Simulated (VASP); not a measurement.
# HfS3: what moves the LDA gap besides the functional, part 2 of 2

Aim: test what besides the functional moves the gap of HfS3. The starting structure is a computed structure from the Materials Project. The atoms were first relaxed with LDA in that cell, in a run that isn't shown, and the relaxed structure is the one below.

VASP 6.6.1.

Results so far: reference 0.978 eV; cell and atoms relaxed by LDA 0.803 eV.

## 4. Bands with no band path

Level of this step: LDA; plane waves and PAW (Hf_pv, S) (VASP).

Against step 2 the input has no band path (also changed: NBANDS).

Input file INCAR:

```
SYSTEM = HfS3
PREC = Accurate
ENCUT = 350
EDIFF = 1E-06
NELM = 100
ISMEAR = 0
SIGMA = 0.03
LREAL = .FALSE.
ALGO = Normal
GGA = CA
NBANDS = 36
LASPH = .TRUE.
LORBIT = 11
LWAVE = .FALSE.
LCHARG = .FALSE.
KPAR = 8
```

Input file POSCAR:

```
HfS3
1.0
    5.1340115123      0.0000000000      0.0000000000
    0.0000000000      3.5988844500      0.0000000000
   -1.2058819440      0.0000000000      9.0894540011
Hf S
2 6
Direct
    0.7150253671      0.2500000000      0.3522013354
    0.2849746329      0.7500000000      0.6477986646
    0.4741911717      0.7500000000      0.1847290075
    0.5258088283      0.2500000000      0.8152709925
    0.7624604612      0.7500000000      0.5531895672
    0.2375395388      0.2500000000      0.4468104328
    0.1215191393      0.2500000000      0.8141795028
    0.8784808607      0.7500000000      0.1858204972
```

Input file KPOINTS:

```
Automatic mesh
0
Gamma
4 6 4
0 0 0
```

Potentials, in the order of the species: Hf_pv and S (LDA family, release 64).

Command:

```
$ mpirun -np 8 vasp_std
```

What it wrote:

```text
[... set-up lines as in an earlier step ...]
 entering main loop
       N       E                     dE             d eps       ncg     rms          rms(c)
DAV:   1     0.251678682667E+03    0.25168E+03   -0.22219E+04  3072   0.103E+03
DAV:   2    -0.428100400266E+02   -0.29449E+03   -0.28639E+03  3616   0.258E+02
DAV:   3    -0.622268751407E+02   -0.19417E+02   -0.19261E+02  3596   0.602E+01
DAV:   4    -0.626691176596E+02   -0.44224E+00   -0.44092E+00  3848   0.104E+01
[...]
DAV:  12    -0.596385155564E+02    0.22809E-04   -0.19191E-04  3588   0.684E-02    0.428E-02
DAV:  13    -0.596385180658E+02   -0.25094E-05   -0.32146E-05  3848   0.219E-02    0.200E-02
DAV:  14    -0.596385183052E+02   -0.23944E-06   -0.27117E-06  2788   0.851E-03
   1 F= -.59638518E+02 E0= -.59638518E+02  d E =-.492720E-15
```

The job ended after 12 s (8 MPI ranks of Intel Xeon Platinum 8559C (Emerald Rapids), shared host; peak memory 1.9 GiB; 92 s of CPU time).

From OUTCAR (step 4):

```text
  Total       -4.0389310     -3.8062977     -1.5639218      0.0000000      0.0000000     -0.0172250
  in kB      -38.5313724    -36.3120528    -14.9198024      0.0000000      0.0000000     -0.1643261
  external PRESSURE =     -29.9210759 kB  Pullay stress =       0.0000000 kB

 POSITION                                       TOTAL-FORCE (eV/Angst)
 -----------------------------------------------------------------------------------
      3.24624      0.89972      3.20132         0.002294     -0.000000      0.002360
      0.68189      2.69916      5.88814        -0.002294     -0.000000     -0.002360
      2.21174      2.69916      1.67909        -0.002879     -0.000000     -0.008152
      1.71639      0.89972      7.41037         0.002879      0.000000      0.008152
      3.24740      2.69916      5.02819         0.001277     -0.000000      0.001338
      0.68073      0.89972      4.06126        -0.001277      0.000000     -0.001338
     -0.35792      0.89972      7.40045        -0.010412      0.000000     -0.004551
      4.28605      2.69916      1.68901         0.010412     -0.000000      0.004551
 -----------------------------------------------------------------------------------
    total drift:                               -0.000000      0.000000     -0.000000

  FREE ENERGIE OF THE ION-ELECTRON SYSTEM (eV)
  ---------------------------------------------------
  free  energy   TOTEN  =       -59.6385183052 eV

  energy  without entropy=      -59.6385183052  energy(sigma->0) =      -59.63851831

[... 1 part as in an earlier step ...]

[... 2 further parts left out ...]
[key lines of the parts left out:]
E-fermi :   3.8744
```

With no band path the gap is 0.978 eV, +0.001 eV from the reference, read on the mesh alone.

## 5. Bands with a cutoff of 500 eV

Against step 2 the input has ENCUT = 500.

INCAR: that of step 4 with these lines changed.

```diff
@@ -2,3 +2,3 @@
 PREC = Accurate
-ENCUT = 350
+ENCUT = 500
 EDIFF = 1E-06
@@ -10,3 +10,3 @@
 GGA = CA
-NBANDS = 36
+NBANDS = 48
 LASPH = .TRUE.
```

POSCAR is that of step 4.

KPOINTS is that of step 4.

Input file KPOINTS_OPT:

```
Line mode
8
Line-mode
Reciprocal
  0.00000000   0.00000000   0.00000000 GAMMA
  0.00000000   0.00000000   0.50000000 Y

  0.00000000   0.00000000   0.50000000 Y
 -0.47133282   0.00000000   0.61070714 H

 -0.47133282   0.00000000   0.61070714 H
 -0.50000000   0.00000000   0.50000000 C

 -0.50000000   0.00000000   0.50000000 C
 -0.50000000   0.50000000   0.50000000 E

 -0.50000000   0.50000000   0.50000000 E
 -0.52866718   0.50000000   0.38929286 M1

 -0.52866718   0.50000000   0.38929286 M1
 -0.50000000   0.50000000   0.00000000 A

 -0.50000000   0.50000000   0.00000000 A
 -0.50000000   0.00000000   0.00000000 X

 -0.50000000   0.00000000   0.00000000 X
 -0.52866718   0.00000000   0.38929286 H1

 -0.47133282   0.50000000   0.61070714 M
  0.00000000   0.50000000   0.50000000 D

  0.00000000   0.50000000   0.50000000 D
  0.00000000   0.50000000   0.00000000 Z

  0.00000000   0.00000000   0.50000000 Y
  0.00000000   0.50000000   0.50000000 D
```

Command:

```
$ mpirun -np 8 vasp_std
```

What it wrote:

```text
[... set-up lines as in an earlier step ...]
 entering main loop
       N       E                     dE             d eps       ncg     rms          rms(c)
DAV:   1     0.277050318327E+03    0.27705E+03   -0.25727E+04  3880   0.102E+03
DAV:   2    -0.410833878786E+02   -0.31813E+03   -0.30097E+03  4768   0.244E+02
DAV:   3    -0.623061468019E+02   -0.21223E+02   -0.20984E+02  4912   0.543E+01
DAV:   4    -0.626804238849E+02   -0.37428E+00   -0.37380E+00  4936   0.825E+00
[...]
DAV:  14    -0.596460746528E+02   -0.10111E-05   -0.42212E-06  4816   0.101E-02    0.500E-02
DAV:  15    -0.596460733671E+02    0.12857E-05   -0.25472E-06  3880   0.631E-03    0.848E-03
DAV:  16    -0.596460733596E+02    0.74106E-08   -0.51454E-07  2736   0.269E-03
   1 F= -.59646073E+02 E0= -.59646073E+02  d E =-.236920E-15
 Start KPOINTS_OPT (optional k-point list driver)
k-point batch [1-40\88]
       N       E                     dE             ncg
DAV:   1    -0.217907985264E+04   -0.42596E+05     3928
DAV:   2    -0.145861082304E+05   -0.12407E+05     4712
DAV:   3    -0.154294135522E+05   -0.84331E+03     4808
DAV:   4    -0.154458492774E+05   -0.16436E+02     4744
DAV:   5    -0.154462464490E+05   -0.39717E+00     4984
DAV:   6    -0.154462590616E+05   -0.12613E-01     4856
DAV:   7    -0.154462595574E+05   -0.49581E-03     5072
DAV:   8    -0.154462595785E+05   -0.21155E-04     4664
DAV:   9    -0.154462595794E+05   -0.87820E-06     3192
[...]
k-point batch [81-88\88]
       N       E                     dE             ncg
DAV:   1     0.468607058525E+05   -0.82245E+04      784
DAV:   2     0.443614210429E+05   -0.24993E+04      968
DAV:   3     0.441980737082E+05   -0.16335E+03      960
DAV:   4     0.441950735591E+05   -0.30001E+01      992
DAV:   5     0.441950077657E+05   -0.65793E-01     1040
DAV:   6     0.441950056406E+05   -0.21252E-02     1008
DAV:   7     0.441950055508E+05   -0.89776E-04     1024
DAV:   8     0.441950055465E+05   -0.42551E-05      968
DAV:   9     0.441950055463E+05   -0.17768E-06      672
```

The job ended after 71 s (8 MPI ranks; peak memory 4.3 GiB).

From OUTCAR (step 5):

```text
  Total       -4.0415937     -3.8221519     -1.5668025      0.0000000      0.0000000     -0.0172174
  in kB      -38.5567748    -36.4633010    -14.9472848      0.0000000      0.0000000     -0.1642538
  external PRESSURE =     -29.9891202 kB  Pullay stress =       0.0000000 kB

 POSITION                                       TOTAL-FORCE (eV/Angst)
 -----------------------------------------------------------------------------------
      3.24624      0.89972      3.20132         0.002529      0.000000      0.000503
      0.68189      2.69916      5.88814        -0.002529     -0.000000     -0.000503
      2.21174      2.69916      1.67909         0.001827     -0.000000     -0.004757
      1.71639      0.89972      7.41037        -0.001827      0.000000      0.004757
      3.24740      2.69916      5.02819         0.001401      0.000000     -0.001622
      0.68073      0.89972      4.06126        -0.001401      0.000000      0.001622
     -0.35792      0.89972      7.40045        -0.005396      0.000000     -0.007793
      4.28605      2.69916      1.68901         0.005396      0.000000      0.007793
 -----------------------------------------------------------------------------------
    total drift:                               -0.000000     -0.000000      0.000000

  FREE ENERGIE OF THE ION-ELECTRON SYSTEM (eV)
  ---------------------------------------------------
  free  energy   TOTEN  =       -59.6460733596 eV

  energy  without entropy=      -59.6460733596  energy(sigma->0) =      -59.64607336

[... 1 part as in an earlier step ...]

[... 2 further parts left out ...]
[key lines of the parts left out:]
E-fermi :   3.8760
```

With a cutoff of 500 eV the gap is 0.978 eV, +0.000 eV from the reference.

## 6. Bands with a 6×8×4 mesh

Against step 2 the input has a 6×8×4 mesh.

INCAR: that of step 5 with these lines changed.

```diff
@@ -2,3 +2,3 @@
 PREC = Accurate
-ENCUT = 500
+ENCUT = 350
 EDIFF = 1E-06
```

POSCAR is that of step 5.

Input file KPOINTS:

```
Automatic mesh
0
Gamma
6 8 4
0 0 0
```

KPOINTS_OPT is that of step 5.

Command:

```
$ mpirun -np 8 vasp_std
```

What it wrote:

```text
[... set-up lines as in an earlier step ...]
 entering main loop
       N       E                     dE             d eps       ncg     rms          rms(c)
DAV:   1     0.227414497280E+03    0.22741E+03   -0.21216E+04  7016   0.772E+02
DAV:   2    -0.458059234343E+02   -0.27322E+03   -0.25989E+03  8328   0.210E+02
DAV:   3    -0.623916863237E+02   -0.16586E+02   -0.16414E+02  8544   0.467E+01
DAV:   4    -0.626778335311E+02   -0.28615E+00   -0.28581E+00  8568   0.717E+00
[...]
DAV:  14    -0.596474695183E+02   -0.10939E-05   -0.41804E-06  8400   0.100E-02    0.511E-02
DAV:  15    -0.596474681404E+02    0.13779E-05   -0.26590E-06  6896   0.642E-03    0.852E-03
DAV:  16    -0.596474681369E+02    0.34552E-08   -0.53790E-07  4784   0.273E-03
   1 F= -.59647468E+02 E0= -.59647468E+02  d E =-.140249E-28
 Start KPOINTS_OPT (optional k-point list driver)
k-point batch [1-70\88]
       N       E                     dE             ncg
DAV:   1    -0.727026756938E+04   -0.77868E+05     7104
DAV:   2    -0.259809390825E+05   -0.18711E+05     8400
DAV:   3    -0.271359319218E+05   -0.11550E+04     8440
DAV:   4    -0.271565154187E+05   -0.20583E+02     8496
[...]
DAV:   8    -0.271570201471E+05   -0.27139E-04     7800
DAV:   9    -0.271570201483E+05   -0.12273E-05     5624
DAV:  10    -0.271570201486E+05   -0.25376E-06     5064
k-point batch [71-88\88]
       N       E                     dE             ncg
DAV:   1     0.625064546298E+05   -0.22707E+05     1840
DAV:   2     0.577372210109E+05   -0.47692E+04     2160
DAV:   3     0.574510894196E+05   -0.28613E+03     2192
DAV:   4     0.574462274422E+05   -0.48620E+01     2216
DAV:   5     0.574461247040E+05   -0.10274E+00     2256
DAV:   6     0.574461215856E+05   -0.31184E-02     2240
DAV:   7     0.574461214656E+05   -0.11995E-03     2248
DAV:   8     0.574461214605E+05   -0.51206E-05     2120
DAV:   9     0.574461214602E+05   -0.27249E-06     1520
```

The job ended after 45 s (8 MPI ranks; peak memory 3.9 GiB).

OUTCAR, selected parts (step 6):

```text
  Total       -4.0957003     -3.8558275     -1.5092990      0.0000000      0.0000000     -0.0161683
  in kB      -39.0729510    -36.7845668    -14.3987016      0.0000000      0.0000000     -0.1542456
  external PRESSURE =     -30.0854065 kB  Pullay stress =       0.0000000 kB

 POSITION                                       TOTAL-FORCE (eV/Angst)
 -----------------------------------------------------------------------------------
      3.24624      0.89972      3.20132         0.002410      0.000000      0.007360
      0.68189      2.69916      5.88814        -0.002410      0.000000     -0.007360
      2.21174      2.69916      1.67909        -0.012396      0.000000     -0.013484
      1.71639      0.89972      7.41037         0.012396      0.000000      0.013484
      3.24740      2.69916      5.02819         0.001209     -0.000000      0.003459
      0.68073      0.89972      4.06126        -0.001209      0.000000     -0.003459
     -0.35792      0.89972      7.40045        -0.019852     -0.000000     -0.000012
      4.28605      2.69916      1.68901         0.019852      0.000000      0.000012
 -----------------------------------------------------------------------------------
    total drift:                               -0.000000      0.000000      0.000000

  FREE ENERGIE OF THE ION-ELECTRON SYSTEM (eV)
  ---------------------------------------------------
  free  energy   TOTEN  =       -59.6474681369 eV

  energy  without entropy=      -59.6474681369  energy(sigma->0) =      -59.64746814

[... 1 part as in an earlier step ...]

[... 2 further parts left out ...]
[key lines of the parts left out:]
E-fermi :   3.9454
```

With a 6×8×4 mesh the gap is 0.980 eV, +0.002 eV from the reference.

## 7. Comparison

```
                          run  gap (eV)  change (eV)  core minutes
                    reference     0.978            -           5.6
cell and atoms relaxed by LDA     0.803       -0.175          4.93
                 no band path     0.978        0.001          1.65
           a cutoff of 500 eV     0.978          0.0          9.47
                 a 6×8×4 mesh      0.98        0.002           6.0
```

Core minutes are wall time times ranks of the run shown, on a shared host.

## 8. Results

```yaml
reference_gap: 0.978 eV
gap_with_cell_and_atoms_relaxed_by_lda: 0.803 eV
gap_with_no_band_path: 0.978 eV
gap_with_a_cutoff_of_500_ev: 0.978 eV
gap_with_a_6x8x4_mesh: 0.980 eV
```

What this shows: Among the runs that read a gap along the path, the one with cell and atoms relaxed by LDA moves it most, by -0.175 eV. On finer settings it changes by +0.000 eV with a cutoff of 500 eV and +0.002 eV with a 6×8×4 mesh, not denser along every axis. The functional's own error isn't tested here. Further runs on this material are not shown.

[Lines on the potential files, build, host, timing and source positions are cut from VASP's logs without a mark.]

[Logs are printed without paths, hosts, clocks, repeated set-up lines and the standing remarks that a program may print on its own settings, such as how far it seeks lower states.]

[Hosts, paths, dates, database ids (printed as entryN), source tags and the programs' standing remarks are cut or masked in the printed files.]
